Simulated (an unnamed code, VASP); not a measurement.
**CaF2 (Fluorite) in two plane-wave programs**

Wanted: the spread between two codes on one cell, functional and k mesh. The cell comes out of the VASP series on this material, whose earlier steps may have relaxed, scaled or displaced it; both programs get it as it stands.

Program: the unnamed code. Level of theory: plane waves, with VASP 6.6.1 beside it; relaxation of cell and atoms at PBE with D3(BJ). Results are calculated unless marked as measured.

### 1. Set-up

The structure is cubic, space group Fm-3m (No. 225). The conventional cell has a = 5.475 Å, b = 5.475 Å, c = 5.475 Å, α = 90.00°, β = 90.00°, γ = 90.00°. Nearest to Ca lie 8 F at 2.37 Å. F has 4 Ca at 2.37 Å nearest. Farther neighbours and most contacts between anions are not listed.

### 2. VASP: relaxation of cell and atoms, PBE with D3(BJ)

The relaxed volume is the usual yardstick between codes: its relative difference is about their pressure difference at one cell divided by the bulk modulus.

Lines of VASP's logs that name or quote its potential files are left out.

Input file INCAR:

```
SYSTEM = CaF2
PREC = Accurate
ENCUT = 520
EDIFF = 1E-06
NELM = 100
ISMEAR = 0
SIGMA = 0.03
LREAL = .FALSE.
ALGO = Normal
GGA = PE
IVDW = 12
NBANDS = 18
LORBIT = 11
LWAVE = .FALSE.
LCHARG = .FALSE.
KPAR = 8
IBRION = 2
NSW = 50
ISIF = 3
EDIFFG = -0.006
```

Input file POSCAR:

```
CaF2
1.0
    0.0000000000      2.7372930601      2.7372930601
    2.7372930601      0.0000000000      2.7372930601
    2.7372930601      2.7372930601      0.0000000000
Ca F
1 2
Direct
    0.0000000000      0.0000000000      0.0000000000
    0.7500000000      0.7500000000      0.7500000000
    0.2500000000      0.2500000000      0.2500000000
```

Input file KPOINTS:

```
Automatic mesh
0
Gamma
8 8 8
0 0 0
```

The projector-augmented-wave data sets are Ca_sv and F (PBE family, release 64).

Run with:

```console
> mpirun -np 8 vasp_std
```

Numbers of over 12 decimals in the logs are rounded to 6 here.

The program printed:

```text
[banner, memory and clock lines left out]
running    8 mpi-ranks, on    1 nodes
 distrk:  each k-point on    1 cores,    8 groups
 distr:  one band on    1 cores,    1 groups

 POSCAR found type information on POSCAR CaF
 POSCAR found :  2 types and       3 ions
|                                                                             |
|           W    W    AA    RRRRR   N    N  II  N    N   GGGG   !!!           |
|           W    W   A  A   R    R  NN   N  II  NN   N  G    G  !!!           |
|           W    W  A    A  R    R  N N  N  II  N N  N  G       !!!           |
|           W WW W  AAAAAA  RRRRR   N  N N  II  N  N N  G  GGG   !            |
|           WW  WW  A    A  R   R   N   NN  II  N   NN  G    G                |
|           W    W  A    A  R    R  N    N  II  N    N   GGGG   !!!           |
|                                                                             |
|     For optimal performance we recommend to set                             |
|       NCORE = 2 up to number-of-cores-per-socket                            |
|     NCORE specifies how many cores store one orbital (NPAR=cpu/NCORE).      |
|     This setting can greatly improve the performance of VASP for DFT.       |
|     The default, NCORE=1 might be grossly inefficient on modern             |
|     multi-core architectures or massively parallel machines. Do your        |
|     Unfortunately you need to use the default for GW and RPA                |
|     calculations (for HF NCORE is supported but not extensively tested      |
|     yet).                                                                   |
|                                                                             |

 LDA part: xc-table for (Slater+PW92), standard interpolation
 POSCAR, INCAR and KPOINTS ok, starting setup
 FFT: planning ... GRIDC
 FFT: planning ... GRID_SOFT
 FFT: planning ... GRID
 WAVECAR not read
 entering main loop
       N       E                     dE             d eps       ncg     rms          rms(c)
DAV:   1     0.218346705918E+03    0.21835E+03   -0.13827E+04  1044   0.136E+03
DAV:   2    -0.802785243419E+01   -0.22637E+03   -0.21841E+03  1288   0.362E+02
DAV:   3    -0.182505154605E+02   -0.10223E+02   -0.10186E+02  1148   0.826E+01
DAV:   4    -0.186357388218E+02   -0.38522E+00   -0.38488E+00  1742   0.124E+01
DAV:   5    -0.186387015995E+02   -0.29628E-02   -0.29627E-02  1192   0.120E+00    0.802E+00
DAV:   6    -0.173077629605E+02    0.13309E+01   -0.60809E+00  1082   0.170E+01    0.306E+00
DAV:   7    -0.173099866707E+02   -0.22237E-02   -0.15125E-01  1264   0.359E+00    0.170E+00
DAV:   8    -0.173290313301E+02   -0.19045E-01   -0.38514E-02  1220   0.215E+00    0.185E-01
DAV:   9    -0.173325133480E+02   -0.34820E-02   -0.78744E-03  1282   0.641E-01    0.138E-01
DAV:  10    -0.173332604665E+02   -0.74712E-03   -0.14118E-03  1126   0.299E-01    0.178E-02
DAV:  11    -0.173332831620E+02   -0.22696E-04   -0.59279E-05  1436   0.652E-02    0.115E-02
DAV:  12    -0.173332890372E+02   -0.58752E-05   -0.15209E-05  1298   0.368E-02    0.421E-03
DAV:  13    -0.173332888960E+02    0.14128E-06   -0.44620E-06  1274   0.174E-02
   1 F= -.17799660E+02 E0= -.17799660E+02  d E =-.177997E+02
 curvature:   0.00 expect dE= 0.000E+00 dE for cont linesearch  0.000E+00
 trial: gam= 0.00000 g(F)=  0.576E-48 g(S)=  0.332E-04 ort = 0.000E+00 (trialstep = 0.100E+01)
 search vector abs. value=  0.332E-04
 bond charge predicted
       N       E                     dE             d eps       ncg     rms          rms(c)
DAV:   1    -0.173342299990E+02   -0.94096E-03   -0.78187E-03  1206   0.837E-01    0.145E-01
DAV:   2    -0.173339102520E+02    0.31975E-03   -0.14277E-03  1132   0.290E-01    0.371E-02
DAV:   3    -0.173338801326E+02    0.30119E-04   -0.58503E-05  1492   0.883E-02    0.154E-02
DAV:   4    -0.173338752227E+02    0.49098E-05   -0.31708E-05  1618   0.418E-02    0.520E-03
DAV:   5    -0.173338752399E+02   -0.17199E-07   -0.42070E-07   666   0.642E-03
   2 F= -.17799651E+02 E0= -.17799651E+02  d E =0.926060E-05
 trial-energy change:    0.000009  1 .order   -0.000006   -0.000033    0.000020
 step:   0.6205(harm=  0.6205)  dis= 0.00000  next Energy=   -17.799670 (dE=-0.103E-04)
 reached required accuracy - stopping structural energy minimisation
```

Hardware: 8 MPI ranks of Intel Xeon Platinum 8375C at 2.90GHz (Ice Lake), shared host.

Parts of OUTCAR (step 2):

```text
ion  position               nearest neighbor table
   1  0.000  0.000  0.000-   2 2.37   2 2.37   2 2.37   3 2.37   3 2.37   3 2.37   3 2.37   2 2.37

  LATTYP: Found a face centered cubic cell.
 ALAT       =     5.4745861202

 Subroutine GETGRP returns: Found 48 space group operations
 (whereof 48 operations were pure point group operations)

The static configuration has the point symmetry O_h .

 Found     29 irreducible k-points:

   k-points           NKPTS =     29   k-points in BZ     NKDIM =     29   number of bands    NBANDS=     18

   dimension x,y,z NGX =    30 NGY =   30 NGZ =   30
   dimension x,y,z NGXF=    60 NGYF=   60 NGZF=   60

   ENCUT  =  520.0 eV  38.22 Ry    6.18 a.u.   7.20  7.20  7.20*2*pi/ulx,y,z

   NELECT =      24.0000    total number of electrons

 k-points in reciprocal lattice and weights: Automatic mesh
   0.00000000  0.00000000  0.00000000       0.002
   0.12500000  0.00000000  0.00000000       0.016
   0.25000000  0.00000000  0.00000000       0.016
   0.37500000  0.00000000  0.00000000       0.016
   0.50000000  0.00000000  0.00000000       0.008
   0.12500000  0.12500000  0.00000000       0.012
   0.25000000  0.12500000  0.00000000       0.047
   0.37500000  0.12500000  0.00000000       0.047
   0.50000000  0.12500000  0.00000000       0.047
[...]
-0.37500000  0.50000000  0.12500000       0.023
  -0.25000000  0.50000000  0.25000000       0.012

 Edisp (eV)   -0.46637

 average (electrostatic) potential at core
       1 -45.9154       2 -76.8760       3 -76.8760

 E-fermi :  -0.7416

 k-point     1 :       0.0000    0.0000    0.0000
  band No.  band energies     occupation
    ...
      8      -3.0956      2.00000
      9      -3.0956      2.00000
     10      -1.2663      2.00000
     11      -1.2663      2.00000
     12      -1.2663      2.00000
     13       6.2173      0.00000
     14       8.1208      0.00000
     15       8.1208      0.00000
     16      10.1509      0.00000
     17      10.1509      0.00000
    ...

 k-point     2 :       0.1250    0.0000    0.0000
  band No.  band energies     occupation
    ...
      8      -3.0263      2.00000
      9      -2.9707      2.00000
     10      -1.4454      2.00000
     11      -1.3369      2.00000
     12      -1.3369      2.00000
     13       6.6154      0.00000
     14       8.1527      0.00000
     15       8.1527      0.00000
     16      10.0033      0.00000
     17      10.1119      0.00000
    ...

 k-point     3 :       0.2500    0.0000    0.0000
  band No.  band energies     occupation
    ...
      8      -2.8442      2.00000
      9      -2.6745      2.00000
     10      -1.8211      2.00000
     11      -1.5170      2.00000
     12      -1.5169      2.00000
     13       7.5196      0.00000
     14       8.2287      0.00000
     15       8.2287      0.00000
     16       9.7685      0.00000
     17      10.0178      0.00000
    ...

 Edisp (eV)   -0.46578

  Total      -0.01604    -0.01604    -0.01604     0.00000     0.00000    -0.00000
  in kB      -0.62569    -0.62569    -0.62569     0.00000     0.00000    -0.00000
  external pressure =       -0.63 kB  Pullay stress =        0.00 kB

  energy-cutoff  :      520.00
  volume of cell :       41.07
      direct lattice vectors                 reciprocal lattice vectors
     0.000000000  2.738447620  2.738447620    -0.182585198  0.182585198  0.182585198
     2.738447620  0.000000000  2.738447620     0.182585198 -0.182585198  0.182585198
     2.738447620  2.738447620  0.000000000     0.182585198  0.182585198 -0.182585198

 POSITION                                       TOTAL-FORCE (eV/Angst)
 -----------------------------------------------------------------------------------
      5.47690      2.73845      2.73845         0.000000      0.000000      0.000000
      4.10767      4.10767      4.10767         0.000000     -0.000000      0.000000
      1.36922      1.36922      1.36922        -0.000000     -0.000000     -0.000000
 -----------------------------------------------------------------------------------
    total drift:                                0.000000     -0.000000      0.000000

  FREE ENERGIE OF THE ION-ELECTRON SYSTEM (eV)
  ---------------------------------------------------
  free  energy   TOTEN  =       -17.7996507414 eV

  energy  without entropy=      -17.7996507414  energy(sigma->0) =      -17.79965074

 reached required accuracy - stopping structural energy minimisation

 total charge
# of ion       s       p       d       tot
------------------------------------------
    1        2.020   5.869   0.212   8.102
    2        1.733   4.389   0.000   6.122
    3        1.733   4.389   0.000   6.122
--------------------------------------------------
tot          5.487  14.647   0.212  20.347

[... 3 further parts left out ...]
```

The run keeps the 48 symmetry operations of its start, so it cannot find a distortion of lower symmetry.

### 3. The unnamed code: relaxation of cell and atoms, PBE with D3(BJ)

The unnamed code runs on its default PAW (the set named soft_2) files.

The same cell, functional, mesh and smearing now go to the unnamed code, which takes its cutoff from its data sets.

Input file input.yaml:

```yaml
crystal:
  lattice:
    - [0.0, 2.7372930601, 2.7372930601]
    - [2.7372930601, 0.0, 2.7372930601]
    - [2.7372930601, 2.7372930601, 0.0]
  atoms:
    - { symbol: Ca, position: [0.0, 0.0, 0.0] }
    - { symbol: F, position: [0.75, 0.75, 0.75] }
    - { symbol: F, position: [0.25, 0.25, 0.25] }
hamiltonian:
  xc: pbe
  pseudopotentials: { kind: paw }
  dispersion: d3bj
kpoints:
  mp_grid: { grid: [8, 8, 8] }
scf:
  occupations: { method: gaussian, width: 0.03 }
relax:
  f_tol: 0.01
  max_steps: 60
  cell: { stress_tol: 0.05 }
output:
  forces: true
  stress: true
```

Run with:

```console
> dft run input.yaml --threads 4 --pin off --max-ram 9216MiB --backend cpu --events-out ev --progress --plain --runs-dir out
```

The program printed:

```text
Engine: dft, aarch64-unknown-linux-gnu
Pseudopotentials: kind: paw
Pseudopotential: Ca, paw, valence charge 10, recommended cutoff 420 eV (normal), Ca.paw
Pseudopotential: F, paw, valence charge 7, recommended cutoff 420 eV (normal), F.paw
Functional definition: PBE
  parameter kappa = 0.804
  parameter beta = 0.066725
  exchange = pbe_x(kappa = kappa, mu = beta*pi^2/3)
  correlation = pbe_c(beta = beta)
Crystal: 3 atoms, lattice volume = 41.020 Å³
Basis set: ecut = 420 eV, 821 PW (Γ), exchange–correlation on 54×54×54 points (8 copies of the dense FFT grid, shifted against one another)
Bands: 16, of which v1, the nominal top of the filled ones, is band 12 counted from 1 (11 counted from 0)
Symmetry: 48 space group operations
Space group: Fm-3m (ITA 225), of the structure as read, at distance tolerance 3.4e-5 Å
k-points: 29 of 512
Non-local potential: Ca, projectors of the file, l = 0: 3, l = 1: 2, l = 2: 2
Non-local potential: F, projectors of the file, l = 0: 2, l = 1: 2, l = 2: 1
PAW form: soft (Blöchl's): semilocal exchange-correlation on the pseudo side does not see the compensation charge
PAW one-centre angular grid: Ca, 110 points (default); XC on 64 Gauss nodes
PAW one-centre angular grid: F, 110 points (default); XC on 64 Gauss nodes
Initial density: superposition of atomic densities (neutral atoms: chi_scale 0, normalization atom), corrected by the library's trained network
Initial wavefunctions: pseudopotential atomic-orbital guess
Functional: x = pbe(κ = 0.804, μ = 0.219515), c = pbe(β = 0.066725)
SCF iter   1: F=—  HF=-3440.273328 eV  |F-HF|=—  |Δ(HF+E_count)|=         —  Δρ=8.88e-4  dr2=2.02e-4  ethr=1.77e-3  ⟨swp⟩=7.2  Hψ=2897  notcnv=0
preconditioner: auto → none  [insulator: Δε(μ)=7.264 eV  Ē_g=18.389 eV  σ=0.030 eV  W_gap=1.00  n_scr=14 (ndim 8)  ℏωp=27.2 eV  f_vac=0.121  D(μ)=0.00/eV (n_scr^D=0)  ε∞_Penn≈3.2]
SCF iter   2: F=—  HF=-3440.273692 eV  |F-HF|=—  |Δ(HF+E_count)|=   3.64e-4  Δρ=1.16e-3  dr2=3.99e-4  ethr=8.43e-7  ⟨swp⟩=2.2  Hψ=1072  notcnv=0
SCF iter   3: F=—  HF=-3440.273620 eV  |F-HF|=—  |Δ(HF+E_count)|=   7.24e-5  Δρ=4.03e-4  dr2=5.41e-5  ethr=8.43e-7  ⟨swp⟩=2.0  Hψ=638  notcnv=0
SCF iter   4: F=—  HF=-3440.273377 eV  |F-HF|=—  |Δ(HF+E_count)|=   2.43e-4  Δρ=6.44e-5  dr2=8.94e-7  ethr=2.25e-7  ⟨swp⟩=2.0  Hψ=722  notcnv=0
SCF iter   5: F=—  HF=-3440.273380 eV  |F-HF|=—  |Δ(HF+E_count)|=   3.48e-6  Δρ=2.35e-5  dr2=1.52e-7  ethr=3.73e-9  ⟨swp⟩=2.0  Hψ=812  notcnv=0
SCF iter   6: F=-3440.273380 eV  HF=-3440.273380 eV  |F-HF|=2.19e-8  |Δ(HF+E_count)|=   1.77e-8  Δρ=9.21e-6  dr2=2.76e-8  ethr=4.17e-10  ⟨swp⟩=4.0  Hψ=1408  notcnv=0
SCF 1 converged in 6 iterations: F = -3440.273380 eV  dr2 = 2.76e-8
  greatest PAW one-centre occupation: 0.995 electrons in one spin orbital (limit 2), on the Ca atom at site 0 (counted from 0), in its partial waves of l = 0
relax step   1: F+E_penalty+E_count = -3440.27338002 eV  Δ(F+E_penalty+E_count) = +0.000e0 eV  max|allowed force component| = 4.626e-18 eV/Å  Δτ_max = 0.0000 Å  P = -0.229 GPa  Ω = 41.020 Å³  (6 SCF iters, dr2 threshold 1.00e-7 eV, accepted)
[...]
relax step   2: F+E_penalty+E_count = -3440.27378793 eV  Δ(F+E_penalty+E_count) = -4.079e-4 eV  max|allowed force component| = 2.583e-17 eV/Å  Δτ_max = 0.0000 Å  P = -0.023 GPa  Ω = 40.925 Å³  energy of the carried Pulay correction = +3.333e-4 eV  (4 SCF iters, dr2 threshold 1.31e-7 eV, accepted)
[...]
relax step   3: F+E_penalty+E_count = -3440.27336570 eV  Δ(F+E_penalty+E_count) = +4.222e-4 eV  max|allowed force component| = 2.429e-17 eV/Å  Δτ_max = 0.0000 Å  P = -0.041 GPa  Ω = 40.925 Å³  stress off target by 4.12e-2 GPa  SCF on the basis re-selected at this cell (its energy is not comparable with the rows above)  (6 SCF iters)
basis re-selected at this cell: Δ(F+E_penalty+E_count) = +4.222e-4 eV, ΔP = -0.019 GPa vs the last step (what re-selecting the basis moved, of the pressure what is left beyond the Pulay correction that the steps carried, after the strain that the cell walked since its last selection, with what the two solves' SCF thresholds leave and, on support functions, any second-order correction that the steps lacked; it is no m [...]
SCF converged after 6 iterations
Free energy (F): -3440.273366 eV
Harris-Foulkes:  -3440.273366 eV  (|F-HF|=2.23e-11)
Internal energy: -3440.273366 eV  (E = F + TS)
E sigma→0 (E₀):  -3440.273366 eV
Fermi energy:    6.919149 eV
--- Per-component energies (eV) ---
  E_band       = -187.598173
  E_kinetic    = 693.852308
  E_local      = -1792.430939  (includes V_loc(G=0)·N_el)
  E_nonlocal   = 210.116329
  E_hartree    = 638.136902
  E_xc         = -299.017993
  E_vxc        = -378.568647  (∫ρ·V_xc dr)
  E_paw        = -1259.570286  (= ΣΔE_a)
  E_vpaw       = -196.845114  (= ΣTr[D̂ρ^β])
  E_aug_tail   = 0.004101  (compensation charges beyond the density's cutoff)
  E_ewald      = -1630.896197
  E_disp       = -0.467591  (pairwise vdW)
  E_smearing   = -0.000000  (= −TS)
  E_closure    = -0.000000  (closes the sum)
  Σ components = -3440.273366   (vs F -3440.273366, Δ=0.00e0)
--- Forces (eV/Å), atoms counted from 1 ---
  atom   1  Ca    -0.00000000     0.00000000    -0.00000000
  atom   2  F     -0.00000000    -0.00000000    -0.00000000
  atom   3  F      0.00000000     0.00000000     0.00000000
  max |Σ_I F_I| component: 6.94e-18 eV/Å
--- Stress (GPa, compression-positive) ---
       -0.041185      -0.000000      -0.000000
       -0.000000      -0.041185       0.000000
       -0.000000       0.000000      -0.041185
  P = ⅓ Tr σ = -0.0412 GPa (-0.412 kbar)
--- Relaxed structure (2 steps of the walk, 2 accepted, 1 SCFs on fresh bases) ---
  F+E_penalty+E_count = -3440.27336570 eV   max|allowed force component| = 2.429e-17 eV/Å   (the final SCF, on the basis selected at the relaxed cell)
  cell:  # Å, volume = 40.9248 Å³
    - [0, 2.735177, 2.735177]
    - [2.735177, 0, 2.735177]
    - [2.735177, 2.735177, 0]
  atoms:
    - { symbol: Ca, position: [0, 0, 0] }
    - { symbol: F, position: [0.750000, 0.750000, 0.750000] }
    - { symbol: F, position: [0.25, 0.25, 0.25] }
```

The job ended after 1.9 s (4 threads of Arm Neoverse N1, shared host; peak memory 0.27 GiB).

### 4. Side by side

Known differences besides the PAW data sets themselves: both relaxations stop at a tolerance, which leaves soft axes loose, and VASP keeps its plane-wave basis; the cutoff is 420 eV in the unnamed code and 520 eV in VASP; VASP leaves aspherical gradient terms in its spheres out (LASPH is not set), the unnamed code keeps them; the unnamed code adds a Pulay correction to the stress that steers its cell, VASP none. Total energies have different zeros and are not compared.

Compared:

```
                                         quantity  unnamed  VASP  difference
                                      volume (Å³)   40.92  41.07     -0.36 %
edge a after relaxation, in the typed setting (Å)   3.868  3.873     -0.12 %
```

The walks stopped with -0.04 GPa left in the unnamed code and -0.06 GPa in VASP; each walk ends within a tolerance, so the volume difference is uncertain by about these residues over the bulk modulus, most in soft cells.

### 5. Results

| Property | Result |
| --- | --- |
| difference in volume (relaxation of cell and atoms, PBE with D3(BJ)) | -0.36 % |

The difference in volume is -0.36 % (relaxation of cell and atoms, PBE with D3(BJ)), within the 1.2 % picked in this series as the mark of a large difference, as far as the stopping tolerances let one tell. How closely two codes agree says nothing of how well the functional describes the real material.

[Lines on the potential files, build, host, timing and source positions are cut from VASP's logs without a mark.]

[Logs are printed without paths, hosts, clocks, repeated set-up lines and the standing remarks that a program may print on its own settings, such as how far it seeks lower states.]

[Hosts, paths, dates, database ids (printed as entryN), source tags and the programs' standing remarks are cut or masked in the printed files.]
